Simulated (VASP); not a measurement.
# Rb3Mg (I4/mmm) in VASP: reference runs

Aim: a first look at Rb3Mg with PBE, on the cell as given and on a disturbed one.

All numbers are computed with VASP 6.6.1; they aren't measurements. Logs are shortened: lines on timing, memory, paths and dates and some standing lists are left out, and cuts for length are marked.

### Step 1. The crystal as given

The structure is tetragonal, space group I4/mmm (No. 139). Conventional cell: a = 6.455 Å, b = 6.455 Å, c = 12.375 Å, α = 90.00°, β = 90.00°, γ = 90.00°. Around Rb (site symmetry -4m2) lie 4 Rb at 4.47 Å and 4 Mg at 4.47 Å. Rb (site symmetry 4/mmm) is surrounded by 8 Rb at 4.47 Å. Around Mg (site symmetry 4/mmm) lie 8 Rb at 4.47 Å.

The cell comes from a database or a generator and needn't be the stable form of this composition.

### Step 2. Single point, PBE

The input, INCAR:

```
PREC = Accurate
ENCUT = 520
EDIFF = 1E-7
ISMEAR = -1
SIGMA = 0.05
LREAL = False
LASPH = True
NELM = 80
ALGO = Normal
ISIF = 2
LWAVE = False
LCHARG = False
GGA = PE
NBANDS = 22
```

The input, KPOINTS:

```
regular mesh
0
Gamma
  6 6 6
```

The input, POSCAR:

```
Rb3Mg
1.0
   -3.2272670000      3.2272670000      6.1875740000
    3.2272670000     -3.2272670000      6.1875740000
    3.2272670000      3.2272670000     -6.1875740000
Rb Mg
3 1
Direct
    0.2500000000      0.7500000000      0.5000000000
    0.7500000000      0.2500000000      0.5000000000
    0.5000000000      0.5000000000      0.0000000000
    0.0000000000      0.0000000000      0.0000000000
```

Potentials or basis: VASP PAW PBE potentials, release 64 (Rb_sv, Mg).

The run is started by

```bash
> cat potpaw_PBE.64/Rb_sv/POTCAR potpaw_PBE.64/Mg/POTCAR > POTCAR
> mpirun -np 1 vasp_std > vasp.out
```

OUTCAR:

```text
PREC = Accurate
   ENCUT = 520
   EDIFF = 1E-7
   ISMEAR = -1
   LREAL = False
   LASPH = True
   NELM = 80
   ISIF = 2
   GGA = PE

 ion  position               nearest neighbor table
   1  0.250  0.750  0.500-   4 4.47   3 4.47   3 4.47   4 4.47   3 4.47   4 4.47   4 4.47   3 4.47
                             2 4.56   2 4.56   2 4.56   2 4.56
   2  0.750  0.250  0.500-   3 4.47   4 4.47   3 4.47   4 4.47   3 4.47   4 4.47   3 4.47   4 4.47
                             1 4.56   1 4.56   1 4.56   1 4.56
   3  0.500  0.500  0.000-   1 4.47   2 4.47   1 4.47   2 4.47   1 4.47   2 4.47   1 4.47   2 4.47
                             4 4.56   4 4.56   4 4.56   4 4.56
   4  0.000  0.000  0.000-   2 4.47   1 4.47   1 4.47   2 4.47   1 4.47   2 4.47   2 4.47   1 4.47
                             3 4.56   3 4.56   3 4.56   3 4.56

  LATTYP: Found a body centered tetragonal cell.
 ALAT       =     6.4545340000
 C/A-ratio  =     1.9172798532

  Lattice vectors:

 A1 = (  -3.2272670000,   3.2272670000,   6.1875740000)
 A2 = (   3.2272670000,  -3.2272670000,   6.1875740000)
 A3 = (   3.2272670000,   3.2272670000,  -6.1875740000)

Analysis of symmetry for initial positions (statically):
=====================================================================
 Subroutine PRICEL returns:
 Original cell was already a primitive cell.

 Routine SETGRP: Setting up the symmetry group for a
 body centered tetragonal supercell.

 Subroutine GETGRP returns: Found 16 space group operations
 (whereof 16 operations were pure point group operations)
 out of a pool of 16 trial point group operations.

The static configuration has the point symmetry D_4h.

Analysis of symmetry for dynamics (positions and initial velocities):
=====================================================================
 Subroutine PRICEL returns:
 Original cell was already a primitive cell.

 Routine SETGRP: Setting up the symmetry group for a
 body centered tetragonal supercell.

 Subroutine GETGRP returns: Found 16 space group operations
 (whereof 16 operations were pure point group operations)
 out of a pool of 16 trial point group operations.

The dynamic configuration has the point symmetry D_4h.

 Subroutine INISYM returns: Found 16 space group operations
 (whereof 16 operations are pure point group operations),
 and found     1 'primitive' translations

----------------------------------------------------------------------------------------

                                     Primitive cell

  volume of cell :     257.7806

  direct lattice vectors                    reciprocal lattice vectors
    -3.227267000  3.227267000  6.187574000     0.000000000  0.154929852  0.080807114
     3.227267000 -3.227267000  6.187574000     0.154929852  0.000000000  0.080807114
     3.227267000  3.227267000 -6.187574000     0.154929852  0.154929852  0.000000000

  length of vectors
     7.688730492  7.688730492  7.688730492     0.174737085  0.174737085  0.219103898

  position of ions in fractional coordinates (direct lattice)
     0.250000000  0.750000000  0.500000000
     0.750000000  0.250000000  0.500000000
     0.500000000  0.500000000  0.000000000
     0.000000000  0.000000000  0.000000000

  ion indices of the primitive-cell ions
   primitive index   ion index
                 1           1
                 2           2
                 3           3
                 4           4

----------------------------------------------------------------------------------------

 KPOINTS: regular mesh

Automatic generation of k-mesh.
 Grid dimensions read from file:
 generate k-points for:    6    6    6

 Generating k-lattice:

  Cartesian coordinates                     Fractional coordinates (reciprocal lattice)
     0.000000000  0.025821642  0.013467852     0.166666667  0.000000000  0.000000000
     0.025821642  0.000000000  0.013467852     0.000000000  0.166666667  0.000000000
     0.025821642  0.025821642  0.000000000     0.000000000  0.000000000  0.166666667

  Length of vectors
     0.029122848  0.029122848  0.036517316

  Shift w.r.t. Gamma in fractional coordinates (k-lattice)
     0.000000000  0.000000000  0.000000000

 Subroutine IBZKPT returns following result:
 ===========================================

 Found     30 irreducible k-points:

 Following reciprocal coordinates:
            Coordinates               Weight
  0.000000  0.000000  0.000000      1.000000
  0.166667 -0.000000  0.000000      8.000000
  0.333333 -0.000000  0.000000      8.000000
  0.500000 -0.000000  0.000000      4.000000
  0.166667  0.166667  0.000000      8.000000
  0.333333  0.166667  0.000000     16.000000
[... 16 lines left out ...]
 -0.333333 -0.333333  0.166667      8.000000
 -0.166667 -0.333333  0.166667      8.000000
 [... further k-points ...]
   k-points           NKPTS =     30   k-points in BZ     NKDIM =     30   number of bands    NBANDS=     22
   number of dos      NEDOS =    301   number of ions     NIONS =      4
   total plane-waves  NPLWV = 216000
   dimension x,y,z NGX =    60 NGY =   60 NGZ =   60
   dimension x,y,z NGXF=   120 NGYF=  120 NGZF=  120
   ions per type =               3   1
   NGX,Y,Z   is equivalent  to a cutoff of  12.97, 12.97, 12.97 a.u.
   NGXF,Y,Z  is equivalent  to a cutoff of  25.95, 25.95, 25.95 a.u.
 SYSTEM =  unknown system
   PREC   = accura    normal or accurate (medium, high low for compatibility)
   ISTART =      0    job   : 0-new  1-cont  2-samecut
   ICHARG =      2    charge: 1-file 2-atom 10-const
   ISPIN  =      1    spin polarized calculation?
   LNONCOLLINEAR =      F non collinear calculations
   LSORBIT =      F    spin-orbit coupling
   LASPH  =      T    aspherical Exc in radial PAW
   ENCUT  =  520.0 eV  38.22 Ry    6.18 a.u.  14.30 14.30 14.30*2*pi/ulx,y,z
   NELM   =     80;   NELMIN=  2; NELMDL= -5     # of ELM steps
   EDIFF  = 0.1E-06   stopping-criterion for ELM
   LREAL  =      F    real-space projection
   EDIFFG = 0.1E-05   stopping-criterion for IOM
   NSW    =      0    number of steps for IOM
   IBRION =     -1    ionic relax: 0-MD 1-quasi-New 2-CG
   NFREE  =      0    steps in history (QN), initial steepest desc. (CG)
   ISIF   =      2    stress and relaxation
   ISYM   =      2    0-nonsym 1-usesym 2-fastsym
   POTIM  = 0.5000    time-step for ionic-motion
   TEBEG  =    0.0;   TEEND  =   0.0 temperature during run
   PSTRESS=    0.0 pullay stress
   NELECT =      29.0000    total number of electrons
   NUPDOWN=      -1.0000    fix difference up-down
   EMIN   =  10.00;   EMAX   =-10.00  energy-range for DOS
   EFERMI =   0.00;   METHOD = LEGACY
   ISMEAR =    -1;   SIGMA  =   0.05  broadening in eV -4-tet -1-fermi 0-gaus
   EFERMI_NEDOS =   21; number of points for ismear=-14 and -15
   IALGO  =     38    algorithm
   IMIX   =      4    mixing-type and parameters
     AMIX     =   0.40;   BMIX     =  1.00
     AMIX_MAG =   1.60;   BMIX_MAG =  1.00
  volume/ion in A,a.u.               =      64.45       434.90
  Fermi-wavevector in a.u.,A,eV,Ry     =   0.790298  1.493446  8.497799  0.624571
  Thomas-Fermi vector in A             =   1.895611
   LORBIT       =      0    0 simple, 1 ext, 2 COOP (PROOUT), +10 PAW based schemes
   GGA     = PE    functional components
   LHFCALC =     F    Hartree Fock is set to
   AEXX    =    0.0000 exact exchange contribution
   IVDW    =     0    specifies the selected vdW correction
   LEPSILON=     F    determine dielectric tensor
   LRPA    =     F    only Hartree local field effects (RPA)
 non-spin polarized calculation
  energy-cutoff  :      520.00
  volume of cell :      257.78
 maximum number of plane-waves:      6952
 NGX is ok and might be reduce to    60
   NGX = 29   NGY = 29   NGZ = 29

 number of electron      29.0000000 magnetization

 Free energy of the ion-electron system (eV)
  ---------------------------------------------------
  ext. energy  EPLUGINS =         0.00000000
  ---------------------------------------------------
  free energy    TOTEN  =        -3.63746678 eV

  energy without entropy =       -3.61181502  energy(sigma->0) =       -3.62464090

 E-fermi :   0.4976     XC(G=0):  -6.1782

 val. band max:        0.4483451236   @ k =  -0.3333   0.5000   0.3333
 cond. band min:       0.5160764794   @ k =   0.1667   0.1667   0.1667
 fundamental gap:      0.0677313558
 Fermi energy:         0.4975725068

 k-point     1 :       0.0000    0.0000    0.0000
  band No.  band energies     occupation
      1     -28.3376      2.00000
      2     -28.2236      2.00000
      3     -28.2139      2.00000
      4     -12.5223      2.00000
      5     -12.4241      2.00000
      6     -12.4241      2.00000
[... 14 lines left out ...]
     21       2.5755      0.00000
     22       2.7586      0.00000

 k-point     2 :       0.1667   -0.0000    0.0000
  band No.  band energies     occupation
      1     -28.3375      2.00000
      2     -28.2230      2.00000
      3     -28.2146      2.00000
      4     -12.5211      2.00000
      5     -12.4326      2.00000
      6     -12.4297      2.00000
[... 14 lines left out ...]
     21       2.6635      0.00000
     22       2.7704      0.00000

 k-point     3 :       0.3333   -0.0000    0.0000
  band No.  band energies     occupation
      1     -28.3372      2.00000
      2     -28.2214      2.00000
      3     -28.2165      2.00000
      4     -12.5166      2.00000
      5     -12.4425      2.00000
      6     -12.4363      2.00000
[... 14 lines left out ...]
     21       2.8334      0.00000
     22       3.0017      0.00000
[... 476 lines left out ...]
 k-point    23 :      -0.3333   -0.3333    0.1667
  band No.  band energies     occupation
      1     -28.3370      2.00000
      2     -28.2229      2.00000
      3     -28.2152      2.00000
      4     -12.5014      2.00000
      5     -12.4614      2.00000
      6     -12.4461      2.00000
[... 14 lines left out ...]
     21       2.8957      0.00000
     22       3.2569      0.00000

 k-point    24 :      -0.1667   -0.3333    0.1667
  band No.  band energies     occupation
      1     -28.3372      2.00000
      2     -28.2233      2.00000
      3     -28.2146      2.00000
      4     -12.5067      2.00000
      5     -12.4495      2.00000
      6     -12.4483      2.00000
[... 14 lines left out ...]
     21       2.8320      0.00000
     22       2.9182      0.00000

 [... further k-points ...]

------------------------ aborting loop because EDIFF is reached ----------------------------------------

  FORCE on cell =-STRESS in cart. coord.  units (eV):
  Direction    XX          YY          ZZ          XY          YZ          ZX
  --------------------------------------------------------------------------------------
  -------------------------------------------------------------------------------------
  Total        0.0926494      0.0926494     -0.0444888      0.0000000      0.0000000     -0.0000000
  in kB        0.5758417      0.5758417     -0.2765104      0.0000000      0.0000000     -0.0000000
  external PRESSURE =       0.2917243 kB  Pullay stress =       0.0000000 kB

 VOLUME and BASIS-vectors are now :
 -----------------------------------------------------------------------------
  energy-cutoff  :      520.00
  volume of cell :      257.78
      direct lattice vectors                 reciprocal lattice vectors
    -3.227267000  3.227267000  6.187574000     0.000000000  0.154929852  0.080807114
     3.227267000 -3.227267000  6.187574000     0.154929852  0.000000000  0.080807114
     3.227267000  3.227267000 -6.187574000     0.154929852  0.154929852  0.000000000

 POSITION                                       TOTAL-FORCE (eV/Angst)
 -----------------------------------------------------------------------------------
      3.22727     -0.00000      3.09379         0.000000     -0.000000      0.000000
     -0.00000      3.22727      3.09379         0.000000      0.000000      0.000000
      0.00000      0.00000      6.18757        -0.000000     -0.000000     -0.000000
      0.00000      0.00000      0.00000        -0.000000     -0.000000     -0.000000
 -----------------------------------------------------------------------------------
    total drift:                               -0.000000     -0.000000      0.000000

  FREE ENERGIE OF THE ION-ELECTRON SYSTEM (eV)
  ---------------------------------------------------
  free  energy   TOTEN  =        -3.6374667809 eV

  energy  without entropy=       -3.6118150160  energy(sigma->0) =       -3.62464090
```

Run time: 2.2 min. Hardware: 1 thread of Intel Xeon Platinum 8559C (Emerald Rapids), shared host; peak memory 0.56 GiB.

Results:

```yaml
Free_energy: -3.6375 eV
Pressure: 0.0 GPa
Band_gap_on_the_k_mesh: none (metal or under the smearing width)
```

(Continued in part 2 of 2.)
